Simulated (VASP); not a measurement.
# Si11CO24 (a cell with a defect) in VASP: further runs

Runs on Si11CO24 (a cell with a defect). Level: PBE. Tasks: single point.

All numbers are computed with VASP 6.6.1; they aren't measurements. Logs are shortened: lines on timing, memory, paths and dates and some standing lists are left out, and cuts for length are marked.

## 1. The cell of the first run

The cell holds a defect, 36 atoms: a = 7.453 Å, b = 7.453 Å, c = 10.037 Å, α = 70.32°, β = 70.32°, γ = 71.35°.

## 2. Single point, PBE

INCAR reads:

```
SYSTEM = Si11CO24
ALGO     = Normal         ! electronic algorithm
EDIFF    = 1E-6           ! SCF threshold, eV
ENCUT    = 520            ! plane-wave cutoff, eV
GGA      = PE             ! functional
GGA_COMPAT= .FALSE.      
ISIF     = 2              ! what is computed and relaxed
ISMEAR   = -1             ! smearing method
LASPH    = .TRUE.         ! aspherical terms in the spheres
LCHARG   = .FALSE.        ! write CHGCAR
LREAL    = Auto         
LWAVE    = .FALSE.        ! write WAVECAR
NBANDS   = 120            ! bands
NELM     = 120            ! most SCF steps
PREC     = Accurate       ! precision mode
SIGMA    = 0.01           ! smearing width, eV
```

KPOINTS reads:

```
Automatic mesh
0
Gamma
  1 1 1
  0.25 0.25 0.25
```

POSCAR reads:

```
Si11CO24
1.0
   -2.5092378850      4.3461275050      5.5095130886
    5.0184757699      0.0000000000      5.5095130886
    5.0184757699      8.6922550101      0.0000000000
Si O C
11 24 1
Direct
    0.4163761408      0.9404970549      0.0204506584
    0.9001129028      0.4276627693      0.3149643955
    0.0075564291      0.0056125921      0.2568146361
    0.5003451162      0.5024331387      0.0046741763
    0.1121145660      0.5792099054      0.4686419016
    0.5980557691      0.0771720334      0.1944493732
    0.4111327477      0.8961257720      0.5254869570
    0.9166248496      0.4128311618      0.8008966312
   -0.0056387699     -0.0074569506      0.7456635220
    0.0721088709      0.5757046888      0.9770088781
    0.5781007586      0.0893473085      0.6824051622
    0.0391531882      0.4531200491      0.4000533229
    0.5742964523      0.9953302471      0.0712282020
    0.0626144851      0.8104155185      0.3848030671
    0.5451980533      0.3167623754      0.1429082794
    0.1947416125      0.0167070706      0.1142357052
    0.6653532885      0.5142779792      0.3821841527
    0.3512061570      0.4946940389      0.4475273940
    0.8225307278      0.9970636694      0.2091617655
    0.4685050927      0.7032499841      0.0490497399
    0.9481444120      0.1965603096      0.3210728905
    0.4483329312     -0.0015737228      0.3505818317
    0.9463183511      0.5600735184      0.1467632458
    0.0187384401      0.4299358791      0.9144125259
    0.5482660872      0.9647622774      0.5881595144
    0.0200743283      0.8020514843      0.8833086439
    0.5373219563      0.3278058361      0.6117511949
    0.1837047790     -0.0268897820      0.6065998435
    0.6799108176      0.4883005622      0.8578330463
    0.3047481019      0.5018956635      0.9677917472
    0.8034066027      1.0112964541      0.6939426687
    0.4522696400      0.6546883032      0.5638695127
    0.9721283341      0.1857523464      0.7962189555
    0.4315266125      0.0481795738      0.8470098695
    0.9947636606      0.5526781032      0.6402513893
    0.5018848894      0.4972350508      0.5008978268
```

Potentials or basis: VASP PAW PBE potentials, release 64 (Si, O, C).

Started as:

```bash
cat potpaw_PBE.64/Si/POTCAR potpaw_PBE.64/O/POTCAR potpaw_PBE.64/C/POTCAR > POTCAR
mpirun -np 1 vasp_std > vasp.out
```

OUTCAR:

```text
SYSTEM = Si11CO24
   EDIFF = 1E-6
   ENCUT = 520
   GGA = PE
   ISIF = 2
   ISMEAR = -1
   LASPH = .TRUE.
   LREAL = Auto
   NELM = 120
   PREC = Accurate

 ion  position               nearest neighbor table
   1  0.416  0.940  0.020-  16 1.63  20 1.63  13 1.63  34 1.63   6 3.10  11 3.12
   2  0.900  0.428  0.315-  23 1.63  21 1.63  12 1.63  17 1.65  10 3.13
   3  0.008  0.006  0.257-  14 1.63  16 1.63  19 1.63  21 1.63
   4  0.500  0.502  0.005-  30 1.62  20 1.63  29 1.63  15 1.64   8 3.09   6 3.10
   5  0.112  0.579  0.469-  35 1.62  14 1.62  12 1.63  18 1.65   8 3.14
   6  0.598  0.077  0.194-  19 1.63  13 1.63  22 1.63  15 1.64   1 3.10   4 3.10   7 3.14
   7  0.411  0.896  0.525-  28 1.62  22 1.63  25 1.64  32 1.66   6 3.14
   8  0.917  0.413  0.801-  33 1.62  24 1.62  35 1.63  29 1.63   4 3.09  10 3.11   5 3.14
   9  0.994  0.993  0.746-  31 1.62  28 1.62  33 1.63  26 1.63
  10  0.072  0.576  0.977-  30 1.62  24 1.62  26 1.62  23 1.63   8 3.11   2 3.13
  11  0.578  0.089  0.682-  31 1.62  25 1.63  34 1.64  27 1.64   1 3.12
  12  0.039  0.453  0.400-   5 1.63   2 1.63
  13  0.574  0.995  0.071-   6 1.63   1 1.63
  14  0.063  0.810  0.385-   5 1.62   3 1.63
  15  0.545  0.317  0.143-   4 1.64   6 1.64
  16  0.195  0.017  0.114-   1 1.63   3 1.63
  17  0.665  0.514  0.382-  36 1.39   2 1.65
[... 16 lines left out ...]
  34  0.432  0.048  0.847-   1 1.63  11 1.64
  35  0.995  0.553  0.640-   5 1.62   8 1.63
  36  0.502  0.497  0.501-  17 1.39  27 1.39  18 1.40  32 1.41

  LATTYP: Found a base centered monoclinic cell.
 ALAT       =    12.1080154008
 B/A-ratio  =     0.7178926292
 C/A-ratio  =     0.8289510054
 COS(beta)  =    -0.4144755027

  Lattice vectors:

 A1 = (   2.5092378850,  -4.3461275050,  -5.5095130886)
 A2 = (  -5.0184757699,   0.0000000000,  -5.5095130886)
 A3 = (   5.0184757699,   8.6922550101,   0.0000000000)

Analysis of symmetry for initial positions (statically):
=====================================================================
 Subroutine PRICEL returns:
 Original cell was already a primitive cell.

 Routine SETGRP: Setting up the symmetry group for a
 base centered monoclinic supercell.

 Subroutine GETGRP returns: Found  1 space group operations
 (whereof  1 operations were pure point group operations)
 out of a pool of  4 trial point group operations.

The static configuration has the point symmetry C_1 .

Analysis of symmetry for dynamics (positions and initial velocities):
=====================================================================
 Subroutine PRICEL returns:
 Original cell was already a primitive cell.

 Routine SETGRP: Setting up the symmetry group for a
 base centered monoclinic supercell.

 Subroutine GETGRP returns: Found  1 space group operations
 (whereof  1 operations were pure point group operations)
 out of a pool of  4 trial point group operations.

The dynamic configuration has the point symmetry C_1 .

 Subroutine INISYM returns: Found  1 space group operations
 (whereof  1 operations are pure point group operations),
 and found     1 'primitive' translations

----------------------------------------------------------------------------------------

                                     Primitive cell

  volume of cell :     480.6705

  direct lattice vectors                    reciprocal lattice vectors
    -2.509237885  4.346127505  5.509513089    -0.099631845  0.057522473  0.090752121
     5.018475770  0.000000000  5.509513089     0.099631845 -0.057522473  0.090752121
     5.018475770  8.692255010  0.000000000     0.049815922  0.086283709 -0.045376061

  length of vectors
     7.452505185  7.452505185 10.036951540     0.146530839  0.146530839  0.109478269

  position of ions in fractional coordinates (direct lattice)
     0.416376141  0.940497055  0.020450658
     0.900112903  0.427662769  0.314964395
     0.007556429  0.005612592  0.256814636
     0.500345116  0.502433139  0.004674176
     0.112114566  0.579209905  0.468641902
     0.598055769  0.077172033  0.194449373
[... 28 lines left out ...]
     0.994763661  0.552678103  0.640251389
     0.501884889  0.497235051  0.500897827

  ion indices of the primitive-cell ions
   primitive index   ion index
                 1           1
                 2           2
                 3           3
                 4           4
                 5           5
                 6           6
[... 28 lines left out ...]
                35          35
                36          36

----------------------------------------------------------------------------------------

 KPOINTS: Automatic mesh

Automatic generation of k-mesh.
 Grid dimensions read from file:
 generate k-points for:    1    1    1

 Generating k-lattice:

  Cartesian coordinates                     Fractional coordinates (reciprocal lattice)
    -0.099631845  0.057522473  0.090752121     1.000000000  0.000000000  0.000000000
     0.099631845 -0.057522473  0.090752121     0.000000000  1.000000000 -0.000000000
     0.049815922  0.086283709 -0.045376061    -0.000000000 -0.000000000  1.000000000

  Length of vectors
     0.146530839  0.146530839  0.109478269

  Shift w.r.t. Gamma in fractional coordinates (k-lattice)
     0.250000000  0.250000000  0.250000000

 Subroutine IBZKPT returns following result:
 ===========================================

 Found      1 irreducible k-points:

 Following reciprocal coordinates:
            Coordinates               Weight
  0.250000  0.250000  0.250000      2.000000
   k-points           NKPTS =      1   k-points in BZ     NKDIM =      1   number of bands    NBANDS=    120
   number of dos      NEDOS =    301   number of ions     NIONS =     36
   total plane-waves  NPLWV = 250880
   dimension x,y,z NGX =    56 NGY =   56 NGZ =   80
   dimension x,y,z NGXF=   112 NGYF=  112 NGZF=  160
   ions per type =              11  24   1
   NGX,Y,Z   is equivalent  to a cutoff of  12.49, 12.49, 13.25 a.u.
   NGXF,Y,Z  is equivalent  to a cutoff of  24.98, 24.98, 26.50 a.u.
 SYSTEM =  Si11CO24
   PREC   = accura    normal or accurate (medium, high low for compatibility)
   ISTART =      0    job   : 0-new  1-cont  2-samecut
   ICHARG =      2    charge: 1-file 2-atom 10-const
   ISPIN  =      1    spin polarized calculation?
   LNONCOLLINEAR =      F non collinear calculations
   LSORBIT =      F    spin-orbit coupling
   LASPH  =      T    aspherical Exc in radial PAW
   ENCUT  =  520.0 eV  38.22 Ry    6.18 a.u.  13.86 13.86 18.66*2*pi/ulx,y,z
   NELM   =    120;   NELMIN=  2; NELMDL= -5     # of ELM steps
   EDIFF  = 0.1E-05   stopping-criterion for ELM
   LREAL  =      T    real-space projection
   EDIFFG = 0.1E-04   stopping-criterion for IOM
   NSW    =      0    number of steps for IOM
   IBRION =     -1    ionic relax: 0-MD 1-quasi-New 2-CG
   NFREE  =      0    steps in history (QN), initial steepest desc. (CG)
   ISIF   =      2    stress and relaxation
   ISYM   =      2    0-nonsym 1-usesym 2-fastsym
   POTIM  = 0.5000    time-step for ionic-motion
   TEBEG  =    0.0;   TEEND  =   0.0 temperature during run
   PSTRESS=    0.0 pullay stress
   NELECT =     192.0000    total number of electrons
   NUPDOWN=      -1.0000    fix difference up-down
   EMIN   =  10.00;   EMAX   =-10.00  energy-range for DOS
   EFERMI =   0.00;   METHOD = LEGACY
   ISMEAR =    -1;   SIGMA  =   0.01  broadening in eV -4-tet -1-fermi 0-gaus
   EFERMI_NEDOS =   21; number of points for ismear=-14 and -15
   IALGO  =     38    algorithm
   IMIX   =      4    mixing-type and parameters
     AMIX     =   0.40;   BMIX     =  1.00
     AMIX_MAG =   1.60;   BMIX_MAG =  1.00
  volume/ion in A,a.u.               =      13.35        90.10
  Fermi-wavevector in a.u.,A,eV,Ry     =   1.205663  2.278373 19.777758  1.453624
  Thomas-Fermi vector in A             =   2.341353
   LORBIT       =      0    0 simple, 1 ext, 2 COOP (PROOUT), +10 PAW based schemes
   GGA     = PE    functional components
   LHFCALC =     F    Hartree Fock is set to
   AEXX    =    0.0000 exact exchange contribution
   IVDW    =     0    specifies the selected vdW correction
   LEPSILON=     F    determine dielectric tensor
   LRPA    =     F    only Hartree local field effects (RPA)
 non-spin polarized calculation
  energy-cutoff  :      520.00
  volume of cell :      480.67
 maximum number of plane-waves:     12926
 NGX is ok and might be reduce to    56
   NGX = 27   NGY = 27   NGZ = 37

 number of electron     191.9999997 magnetization

 Free energy of the ion-electron system (eV)
  ---------------------------------------------------
  ext. energy  EPLUGINS =         0.00000000
  ---------------------------------------------------
  free energy    TOTEN  =      -281.74512795 eV

  energy without entropy =     -281.74512795  energy(sigma->0) =     -281.74512795

 E-fermi :   0.9119     XC(G=0):  -8.8217

 val. band max:        0.6171627650   @ k =   0.2500   0.2500   0.2500
 cond. band min:       6.6064704013   @ k =   0.2500   0.2500   0.2500
 fundamental gap:      5.9893076363
 Fermi energy:         0.9119489990

 k-point     1 :       0.2500    0.2500    0.2500
  band No.  band energies     occupation
      1     -20.7469      2.00000
      2     -18.5800      2.00000
      3     -18.3202      2.00000
      4     -18.2427      2.00000
      5     -18.1204      2.00000
      6     -18.0866      2.00000
[... 100 lines left out ...]
    107       9.3985      0.00000
    108       9.5892      0.00000
 [bands above 108 left out]

------------------------ aborting loop because EDIFF is reached ----------------------------------------

  FORCE on cell =-STRESS in cart. coord.  units (eV):
  Direction    XX          YY          ZZ          XY          YZ          ZX
  --------------------------------------------------------------------------------------
  -------------------------------------------------------------------------------------
  Total       -6.5384762     -5.1865523     -7.8758348      1.1122168      0.7418153     -1.4697471
  in kB      -21.7941342    -17.2878839    -26.2518355      3.7072555      2.4726284     -4.8989801
  external PRESSURE =     -21.7779512 kB  Pullay stress =       0.0000000 kB

 VOLUME and BASIS-vectors are now :
 -----------------------------------------------------------------------------
  energy-cutoff  :      520.00
  volume of cell :      480.67
      direct lattice vectors                 reciprocal lattice vectors
    -2.509237885  4.346127505  5.509513089    -0.099631845  0.057522473  0.090752121
     5.018475770  0.000000000  5.509513089     0.099631845 -0.057522473  0.090752121
     5.018475770  8.692255010  0.000000000     0.049815922  0.086283709 -0.045376061

 POSITION                                       TOTAL-FORCE (eV/Angst)
 -----------------------------------------------------------------------------------
      3.77771      1.98739      7.47571         0.010262     -0.008752     -0.002515
      1.46826      6.64976      7.31540         0.013906     -0.005112     -0.002139
      1.29802      2.26514      0.07255         0.000391      0.006314      0.003889
      1.28942      2.21519      5.52482         0.014629     -0.002103     -0.002925
      4.97730      4.56082      3.80886        -0.010111     -0.011651      0.008487
     -0.13754      4.28943      3.72018        -0.014765      0.004627      0.000356
[... 28 lines left out ...]
      3.49059      9.88860      8.52565        -0.006186      0.006461     -0.002879
      3.74976      6.53519      5.50466         0.000593      0.003262     -0.001646
 -----------------------------------------------------------------------------------
    total drift:                               -0.020900      0.017737      0.005335

  FREE ENERGIE OF THE ION-ELECTRON SYSTEM (eV)
  ---------------------------------------------------
  free  energy   TOTEN  =      -281.7451279481 eV

  energy  without entropy=     -281.7451279481  energy(sigma->0) =     -281.74512795
```

Run time: 5.3 min. Hardware: 1 thread of Intel Xeon 8259CL, shared host; peak memory 0.5 GiB.

What came out:

* Free energy: -281.7451 eV
* Pressure: -2.2 GPa
* Largest force: 0.102 eV/Å
* Band gap on the k mesh: 5.99 eV

Forces on the atoms (eV/Å):
```
Si   0.010 -0.009 -0.003
Si   0.014 -0.005 -0.002
Si   0.000  0.006  0.004
Si   0.015 -0.002 -0.003
Si  -0.010 -0.012  0.008
Si  -0.015  0.005  0.000
Si   0.001  0.000 -0.014
Si  -0.011  0.005 -0.004
Si   0.000  0.006 -0.005
Si   0.014  0.007  0.000
Si   0.008 -0.006  0.018
O    0.008 -0.006  0.003
O    0.006 -0.004 -0.004
O   -0.009 -0.004 -0.005
O   -0.007 -0.004  0.001
O    0.000  0.011 -0.010
O   -0.072  0.005  0.067
O    0.032 -0.069 -0.062
O    0.010  0.009  0.005
O   -0.007 -0.013  0.003
O    0.002 -0.008  0.001
O   -0.011  0.002  0.008
O   -0.013  0.002  0.005
O    0.004 -0.013 -0.003
O    0.005 -0.009 -0.007
O   -0.012 -0.004  0.004
O   -0.046  0.068 -0.061
O   -0.003  0.013 -0.002
O   -0.003  0.007  0.003
O    0.011  0.006  0.004
O    0.009  0.006  0.005
O    0.082  0.009  0.053
O    0.005 -0.013 -0.002
O   -0.013  0.002  0.000
O   -0.006  0.006 -0.003
C    0.001  0.003 -0.002
```

Levels at points of the mesh, in eV from the valence-band top:
| k point | band 94 | band 95 | band 96 | band 97 | band 98 | band 99 |
| --- | --- | --- | --- | --- | --- | --- |
| (0.25, 0.25, 0.25) | -0.20 | -0.11 | 0.00 | 5.99 | 7.52 | 7.76 |

Caveat: the k points lie up to 0.92 Å⁻¹ apart.

## 3. Single point, PBE

INCAR reads:

```
PREC = Accurate ; ENCUT = 520
EDIFF = 1E-6 ; ISMEAR = -1
SIGMA = 0.01 ; LREAL = Auto
LASPH = True ; NELM = 120
ALGO = Normal ; ISIF = 2
LWAVE = False ; LCHARG = False
GGA = PE ; NBANDS = 120
NELECT = 191.0 ; GGA_COMPAT = False
```

KPOINTS is that of step 2.

POSCAR reads:

```
Si11CO24
1.0
   -2.5092378850      4.3461275050      5.5095130886
    5.0184757699      0.0000000000      5.5095130886
    5.0184757699      8.6922550101      0.0000000000
Si O C
11 24 1
Direct
    0.4155285412      0.9392733885      0.0210548320
    0.9014971874      0.4268797091      0.3165123743
    0.0053040618      0.0065659261      0.2567971153
    0.4984568100      0.5024267666      0.0037027188
    0.1071725790      0.5817132401      0.4713881851
    0.5960733486      0.0769590613      0.1943097153
    0.4101600846      0.8988081856      0.5252294072
    0.9163797591      0.4120794181      0.8038864837
   -0.0076889775     -0.0064629791      0.7465674175
    0.0677802537      0.5777477659      0.9793105473
    0.5752488389      0.0897292983      0.6837557180
    0.0348890628      0.4509004847      0.4067412971
    0.5738243345      0.9943417869      0.0710409660
    0.0576952585      0.8116765599      0.3868687936
    0.5408669842      0.3164982227      0.1422645908
    0.1941920006      0.0130394112      0.1159371426
    0.6652340577      0.5133927699      0.3859149533
    0.3502050249      0.5035576674      0.4449510889
    0.8201128049      0.9982964226      0.2097344246
    0.4705603317      0.7019568986      0.0481895088
    0.9471636139      0.1974954603      0.3209497778
    0.4461261975     -0.0022038377      0.3506054420
    0.9479536660      0.5639755074      0.1503963256
    0.0112507072      0.4284588339      0.9218780440
    0.5479473451      0.9667753920      0.5873286312
    0.0108876774      0.8023853915      0.8838749252
    0.5252209485      0.3296799805      0.6131625586
    0.1831692692     -0.0288581340      0.6084932197
    0.6786363358      0.4855665443      0.8568169960
    0.3018369166      0.5074823799      0.9652862093
    0.8017129743      1.0217881783      0.6906555924
    0.4527666718      0.6554389229      0.5650464767
    0.9748497420      0.1856251355      0.7966993824
    0.4296881673      0.0472454623      0.8476414243
    0.9990710999      0.5530262399      0.6442778255
    0.5000857983      0.4992783260      0.5020051911
```

Potentials or basis: VASP PAW PBE potentials, release 64 (Si, O, C).

Started as:

```bash
cat potpaw_PBE.64/Si/POTCAR potpaw_PBE.64/O/POTCAR potpaw_PBE.64/C/POTCAR > POTCAR
mpirun -np 1 vasp_std > vasp.out
```

Wall time 6.6 min (1 thread of Intel Xeon 8259CL, shared host); peak memory 0.5 GiB.

Results (log left out):

- Free energy: -282.2470 eV
- Largest force: 0.134 eV/Å

Forces on the atoms (eV/Å):
```
Si   0.001 -0.011 -0.004
Si   0.037  0.006 -0.011
Si  -0.005  0.017 -0.002
Si   0.004 -0.015 -0.010
Si  -0.021  0.013  0.008
Si  -0.026 -0.001 -0.003
Si  -0.008  0.009 -0.018
Si  -0.017 -0.007  0.006
Si   0.014  0.001  0.009
Si   0.003  0.024  0.007
Si   0.007 -0.018  0.017
O    0.016 -0.003  0.018
O    0.006  0.006  0.001
O   -0.007 -0.021 -0.001
O   -0.013  0.003 -0.006
O    0.006  0.009 -0.011
O   -0.108  0.006  0.080
O    0.050 -0.082 -0.073
O    0.021  0.011  0.010
O    0.016 -0.014  0.015
O   -0.005 -0.012  0.012
O   -0.005  0.002  0.012
O   -0.036 -0.011 -0.001
O    0.012 -0.017  0.014
O    0.010 -0.010 -0.008
O   -0.011 -0.009 -0.003
O   -0.032  0.056 -0.070
O    0.003  0.013 -0.008
O    0.005  0.017  0.000
O    0.022 -0.005 -0.004
O    0.002  0.011  0.004
O    0.082  0.024  0.059
O   -0.003 -0.014 -0.009
O   -0.015  0.013 -0.001
O   -0.010  0.017 -0.028
C    0.000 -0.006  0.000
```

Levels at points of the mesh, in eV from the Fermi level:
```tsv
k point	band 94	band 95	band 96	band 97	band 98	band 99
(0.25, 0.25, 0.25)	-0.15	-0.02	0.00	6.20	7.65	7.95
```

Caveat: the k points lie up to 0.92 Å⁻¹ apart, too coarse for converged energies and pressures of a metal; the cell carries a net charge on a neutralising background, which shifts energy and pressure; the cell is charged against a uniform background, so pressure and absolute levels hang on convention; an odd number of electrons without spin polarisation forces a metal; a magnetic or distorted state may lie lower.
